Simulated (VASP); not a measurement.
# MoPt (Pmma) in VASP: a series of runs

The runs below take MoPt through single point, with PBEsol, LDA.

All numbers are computed with VASP 6.6.1; they aren't measurements. Logs are shortened: lines on timing, memory, paths and dates and some standing lists are left out, and cuts for length are marked.

## (1) The cell of the first run

The structure is orthorhombic, space group Pmma (No. 51). The conventional cell has a = 4.477 Å, b = 2.734 Å, c = 4.958 Å, α = 90.00°, β = 90.00°, γ = 90.00°. Pt (site symmetry mm2) has 4 Pt at 2.73 to 2.76 Å and 8 Mo at 2.76 to 2.84 Å within 3.6 Å. Mo (site symmetry mm2) has 4 Mo at 2.73 to 2.75 Å and 8 Pt at 2.76 to 2.84 Å within 3.6 Å.

## (2) Single point, PBEsol

Input file INCAR:

```
SYSTEM = MoPt
PREC = Accurate ; ENCUT = 520
EDIFF = 1E-7 ; ISMEAR = -1
SIGMA = 0.05 ; LREAL = .FALSE.
LASPH = .TRUE. ; NELM = 60
ALGO = Fast ; ISIF = 2
LWAVE = .FALSE. ; LCHARG = .TRUE.
GGA = PS ; LELF = .TRUE.
LVHAR = .TRUE. ; NBANDS = 32
```

Input file KPOINTS:

```
Automatic mesh
0
G
  6 10 6
  0 0 0
```

Input file POSCAR:

```
MoPt
1.0
    4.4766149300      0.0000000000      0.0000000000
    0.0000000000      2.7337349800      0.0000000000
    0.0000000000      0.0000000000      4.9584025000
Pt Mo
2 2
Direct
    0.7500000000      0.5000000000      0.3372710500
    0.2500000000      0.5000000000      0.6627289500
    0.7500000000      0.0000000000      0.8382496300
    0.2500000000      0.0000000000      0.1617503700
```

Potentials or basis: VASP PAW PBE potentials, release 64 (Pt, Mo_sv).

The run is started by

```sh
> cat potpaw_PBE.64/Pt/POTCAR potpaw_PBE.64/Mo_sv/POTCAR > POTCAR
> mpirun -np 1 vasp_std > vasp.out
```

OUTCAR:

```text
SYSTEM = MoPt
   PREC = Accurate
   ENCUT = 520
   EDIFF = 1E-7
   ISMEAR = -1
   LREAL = .FALSE.
   LASPH = .TRUE.
   NELM = 60
   ISIF = 2
   GGA = PS

 ion  position               nearest neighbor table
   1  0.750  0.500  0.337-   2 2.76   2 2.76   4 2.76   4 2.76   4 2.76   4 2.76   3 2.83   3 2.83
                             3 2.84   3 2.84
   2  0.250  0.500  0.663-   1 2.76   1 2.76   3 2.76   3 2.76   3 2.76   3 2.76   4 2.83   4 2.83
                             4 2.84   4 2.84
   3  0.750  0.000  0.838-   4 2.75   4 2.75   2 2.76   2 2.76   2 2.76   2 2.76   1 2.83   1 2.83
                             1 2.84   1 2.84
   4  0.250  0.000  0.162-   3 2.75   3 2.75   1 2.76   1 2.76   1 2.76   1 2.76   2 2.83   2 2.83
                             2 2.84   2 2.84

  LATTYP: Found a simple orthorhombic cell.
 ALAT       =     2.7337349800
 B/A-ratio  =     1.6375453227
 C/A-ratio  =     1.8137831707

  Lattice vectors:

 A1 = (   0.0000000000,  -2.7337349800,   0.0000000000)
 A2 = (   4.4766149300,   0.0000000000,   0.0000000000)
 A3 = (   0.0000000000,   0.0000000000,   4.9584025000)

Analysis of symmetry for initial positions (statically):
=====================================================================
 Subroutine PRICEL returns:
 Original cell was already a primitive cell.

 Routine SETGRP: Setting up the symmetry group for a
 simple orthorhombic supercell.

 Subroutine GETGRP returns: Found  8 space group operations
 (whereof  4 operations were pure point group operations)
 out of a pool of  8 trial point group operations.

The static configuration has the point symmetry C_2h.
 The point group associated with its full space group is D_2h.

Analysis of symmetry for dynamics (positions and initial velocities):
=====================================================================
 Subroutine PRICEL returns:
 Original cell was already a primitive cell.

 Routine SETGRP: Setting up the symmetry group for a
 simple orthorhombic supercell.

 Subroutine GETGRP returns: Found  8 space group operations
 (whereof  4 operations were pure point group operations)
 out of a pool of  8 trial point group operations.

The dynamic configuration has the point symmetry C_2h.
 The point group associated with its full space group is D_2h.

 Subroutine INISYM returns: Found  8 space group operations
 (whereof  4 operations are pure point group operations),
 and found     1 'primitive' translations

----------------------------------------------------------------------------------------

                                     Primitive cell

  volume of cell :      60.6803

  direct lattice vectors                    reciprocal lattice vectors
     4.476614930  0.000000000  0.000000000     0.223383073  0.000000000  0.000000000
     0.000000000  2.733734980  0.000000000     0.000000000  0.365799906  0.000000000
     0.000000000  0.000000000  4.958402500     0.000000000  0.000000000  0.201677859

  length of vectors
     4.476614930  2.733734980  4.958402500     0.223383073  0.365799906  0.201677859

  position of ions in fractional coordinates (direct lattice)
     0.750000000  0.500000000  0.337271050
     0.250000000  0.500000000  0.662728950
     0.750000000  0.000000000  0.838249630
     0.250000000  0.000000000  0.161750370

  ion indices of the primitive-cell ions
   primitive index   ion index
                 1           1
                 2           2
                 3           3
                 4           4

----------------------------------------------------------------------------------------

 KPOINTS: Automatic mesh

Automatic generation of k-mesh.
 Grid dimensions read from file:
 generate k-points for:    6   10    6

 Generating k-lattice:

  Cartesian coordinates                     Fractional coordinates (reciprocal lattice)
     0.037230512  0.000000000  0.000000000     0.166666667  0.000000000  0.000000000
     0.000000000  0.036579991  0.000000000     0.000000000  0.100000000  0.000000000
     0.000000000  0.000000000  0.033612976     0.000000000  0.000000000  0.166666667

  Length of vectors
     0.037230512  0.036579991  0.033612976

  Shift w.r.t. Gamma in fractional coordinates (k-lattice)
     0.000000000  0.000000000  0.000000000

 Subroutine IBZKPT returns following result:
 ===========================================

 Found     96 irreducible k-points:

 Following reciprocal coordinates:
            Coordinates               Weight
  0.000000  0.000000  0.000000      1.000000
  0.166667  0.000000  0.000000      2.000000
  0.333333  0.000000  0.000000      2.000000
  0.500000  0.000000  0.000000      1.000000
  0.000000  0.100000  0.000000      2.000000
  0.166667  0.100000  0.000000      4.000000
[... 16 lines left out ...]
  0.333333  0.500000  0.000000      2.000000
  0.500000  0.500000  0.000000      1.000000
 [... further k-points ...]
   k-points           NKPTS =     96   k-points in BZ     NKDIM =     96   number of bands    NBANDS=     32
   number of dos      NEDOS =    301   number of ions     NIONS =      4
   total plane-waves  NPLWV =  28800
   dimension x,y,z NGX =    36 NGY =   20 NGZ =   40
   dimension x,y,z NGXF=    72 NGYF=   40 NGZF=   80
   ions per type =               2   2
   NGX,Y,Z   is equivalent  to a cutoff of  13.37, 12.16, 13.41 a.u.
   NGXF,Y,Z  is equivalent  to a cutoff of  26.74, 24.33, 26.82 a.u.
 SYSTEM =  MoPt
   PREC   = accura    normal or accurate (medium, high low for compatibility)
   ISTART =      0    job   : 0-new  1-cont  2-samecut
   ICHARG =      2    charge: 1-file 2-atom 10-const
   ISPIN  =      1    spin polarized calculation?
   LNONCOLLINEAR =      F non collinear calculations
   LSORBIT =      F    spin-orbit coupling
   LASPH  =      T    aspherical Exc in radial PAW
   ENCUT  =  520.0 eV  38.22 Ry    6.18 a.u.   8.32  5.08  9.22*2*pi/ulx,y,z
   NELM   =     60;   NELMIN=  2; NELMDL= -5     # of ELM steps
   EDIFF  = 0.1E-06   stopping-criterion for ELM
   LREAL  =      F    real-space projection
   EDIFFG = 0.1E-05   stopping-criterion for IOM
   NSW    =      0    number of steps for IOM
   IBRION =     -1    ionic relax: 0-MD 1-quasi-New 2-CG
   NFREE  =      0    steps in history (QN), initial steepest desc. (CG)
   ISIF   =      2    stress and relaxation
   ISYM   =      2    0-nonsym 1-usesym 2-fastsym
   POTIM  = 0.5000    time-step for ionic-motion
   TEBEG  =    0.0;   TEEND  =   0.0 temperature during run
   PSTRESS=    0.0 pullay stress
   NELECT =      48.0000    total number of electrons
   NUPDOWN=      -1.0000    fix difference up-down
   EMIN   =  10.00;   EMAX   =-10.00  energy-range for DOS
   EFERMI =   0.00;   METHOD = LEGACY
   ISMEAR =    -1;   SIGMA  =   0.05  broadening in eV -4-tet -1-fermi 0-gaus
   EFERMI_NEDOS =   21; number of points for ismear=-14 and -15
   IALGO  =     68    algorithm
   IMIX   =      4    mixing-type and parameters
     AMIX     =   0.40;   BMIX     =  1.00
     AMIX_MAG =   1.60;   BMIX_MAG =  1.00
  volume/ion in A,a.u.               =      15.17       102.37
  Fermi-wavevector in a.u.,A,eV,Ry     =   1.514047  2.861133 31.189143  2.292337
  Thomas-Fermi vector in A             =   2.623757
   LORBIT       =      0    0 simple, 1 ext, 2 COOP (PROOUT), +10 PAW based schemes
   GGA     = PS    functional components
   LHFCALC =     F    Hartree Fock is set to
   AEXX    =    0.0000 exact exchange contribution
   IVDW    =     0    specifies the selected vdW correction
   LEPSILON=     F    determine dielectric tensor
   LRPA    =     F    only Hartree local field effects (RPA)
 non-spin polarized calculation
 RMM-DIIS sequential band-by-band and
  energy-cutoff  :      520.00
  volume of cell :       60.68
 maximum number of plane-waves:      1664
 NGX is ok and might be reduce to    36
   NGX = 17   NGY = 11   NGZ = 19

 number of electron      47.9999998 magnetization

 Free energy of the ion-electron system (eV)
  ---------------------------------------------------
  ext. energy  EPLUGINS =         0.00000000
  ---------------------------------------------------
  free energy    TOTEN  =       -38.90987757 eV

  energy without entropy =      -38.88302311  energy(sigma->0) =      -38.89645034

 E-fermi :  12.2664     XC(G=0): -13.6548

 val. band max:       12.2610799058   @ k =   0.1667   0.3000   0.5000
 cond. band min:      12.2750785621   @ k =   0.1667   0.3000   0.1667
 fundamental gap:      0.0139986563
 Fermi energy:        12.2664449134

 k-point     1 :       0.0000    0.0000    0.0000
  band No.  band energies     occupation
      1     -48.9066      2.00000
      2     -48.8024      2.00000
      3     -23.2255      2.00000
      4     -23.1273      2.00000
      5     -22.8854      2.00000
      6     -22.6692      2.00000
[... 24 lines left out ...]
     31      16.1904      0.00000
     32      17.1559      0.00000

 k-point     2 :       0.1667    0.0000    0.0000
  band No.  band energies     occupation
      1     -48.8995      2.00000
      2     -48.8092      2.00000
      3     -23.2322      2.00000
      4     -23.1398      2.00000
      5     -22.8591      2.00000
      6     -22.6798      2.00000
[... 24 lines left out ...]
     31      15.7502      0.00000
     32      16.8942      0.00000

 k-point     3 :       0.3333    0.0000    0.0000
  band No.  band energies     occupation
      1     -48.8802      2.00000
      2     -48.8280      2.00000
      3     -23.2337      2.00000
      4     -23.1731      2.00000
      5     -22.8034      2.00000
      6     -22.7078      2.00000
[... 24 lines left out ...]
     31      14.9171      0.00000
     32      16.1260      0.00000

 k-point     4 :       0.5000    0.0000    0.0000
  band No.  band energies     occupation
      1     -48.8540      2.00000
      2     -48.8540      2.00000
      3     -23.2116      2.00000
      4     -23.2116      2.00000
      5     -22.7492      2.00000
      6     -22.7492      2.00000
[... 24 lines left out ...]
     31      15.0891      0.00000
     32      15.0891      0.00000

 k-point     5 :       0.0000    0.1000    0.0000
  band No.  band energies     occupation
      1     -48.8959      2.00000
      2     -48.7920      2.00000
      3     -23.2147      2.00000
      4     -23.1169      2.00000
      5     -22.8761      2.00000
      6     -22.6605      2.00000
[... 584 lines left out ...]
     31      18.2353      0.00000
     32      20.3857      0.00000

 k-point    22 :       0.1667    0.5000    0.0000
  band No.  band energies     occupation
      1     -48.7865      2.00000
      2     -48.6997      2.00000
      3     -23.4585      2.00000
      4     -23.3502      2.00000
      5     -23.1140      2.00000
      6     -23.0320      2.00000
[... 24 lines left out ...]
     31      18.5584      0.00000
     32      19.4093      0.00000

 k-point    23 :       0.3333    0.5000    0.0000
  band No.  band energies     occupation
      1     -48.7684      2.00000
      2     -48.7183      2.00000
      3     -23.4333      2.00000
      4     -23.3708      2.00000
      5     -23.1122      2.00000
      6     -23.0653      2.00000
[... 24 lines left out ...]
     31      18.0307      0.00000
     32      18.0588      0.00000

 k-point    24 :       0.5000    0.5000    0.0000
  band No.  band energies     occupation
      1     -48.7434      2.00000
      2     -48.7434      2.00000
      3     -23.4009      2.00000
      4     -23.4009      2.00000
      5     -23.0962      2.00000
      6     -23.0962      2.00000
[... 24 lines left out ...]
     31      17.9487      0.00000
     32      17.9487      0.00000

 [... further k-points ...]
[... 5 lines left out ...]
  --------------------------------------------------------------------------------------
  -------------------------------------------------------------------------------------
  Total       -2.0113932     -2.2003249     -2.2533266      0.0000000      0.0000000      0.0000000
  in kB      -53.1079605    -58.0964332    -59.4958682      0.0000000      0.0000000      0.0000000
  external PRESSURE =     -56.9000873 kB  Pullay stress =       0.0000000 kB

 VOLUME and BASIS-vectors are now :
 -----------------------------------------------------------------------------
  energy-cutoff  :      520.00
  volume of cell :       60.68
      direct lattice vectors                 reciprocal lattice vectors
     4.476614930  0.000000000  0.000000000     0.223383073  0.000000000  0.000000000
     0.000000000  2.733734980  0.000000000     0.000000000  0.365799906  0.000000000
     0.000000000  0.000000000  4.958402500     0.000000000  0.000000000  0.201677859

 POSITION                                       TOTAL-FORCE (eV/Angst)
 -----------------------------------------------------------------------------------
      3.35746      1.36687      1.67233         0.000000     -0.000000     -0.105478
      1.11915      1.36687      3.28608        -0.000000      0.000000      0.105478
      3.35746      0.00000      4.15638         0.000000     -0.000000     -0.171896
      1.11915      0.00000      0.80202         0.000000     -0.000000      0.171896
 -----------------------------------------------------------------------------------
    total drift:                                0.000000     -0.000000     -0.000000

  FREE ENERGIE OF THE ION-ELECTRON SYSTEM (eV)
  ---------------------------------------------------
  free  energy   TOTEN  =       -38.9098775694 eV

  energy  without entropy=      -38.8830231127  energy(sigma->0) =      -38.89645034
```

It took 4.4 min on 1 thread of Intel Xeon 6975P-C, shared host; peak memory 0.29 GiB.

Results:

```
Free energy            : -38.9099 eV
Pressure               : -5.7 GPa
Largest force          : 0.172 eV/Å
Band gap on the k mesh : zero (bands 24 and 25 overlap by 2.44 eV)
```

Forces on the atoms (eV/Å):
```
Pt   0.000  0.000 -0.105
Pt   0.000  0.000  0.105
Mo   0.000  0.000 -0.172
Mo   0.000  0.000  0.172
```

Caveat: the PAW data sets were made with another functional, which shifts forces and pressure a little; spin-orbit coupling is left out, which moves the levels of the heavy elements.

[end of part 1 of 2]
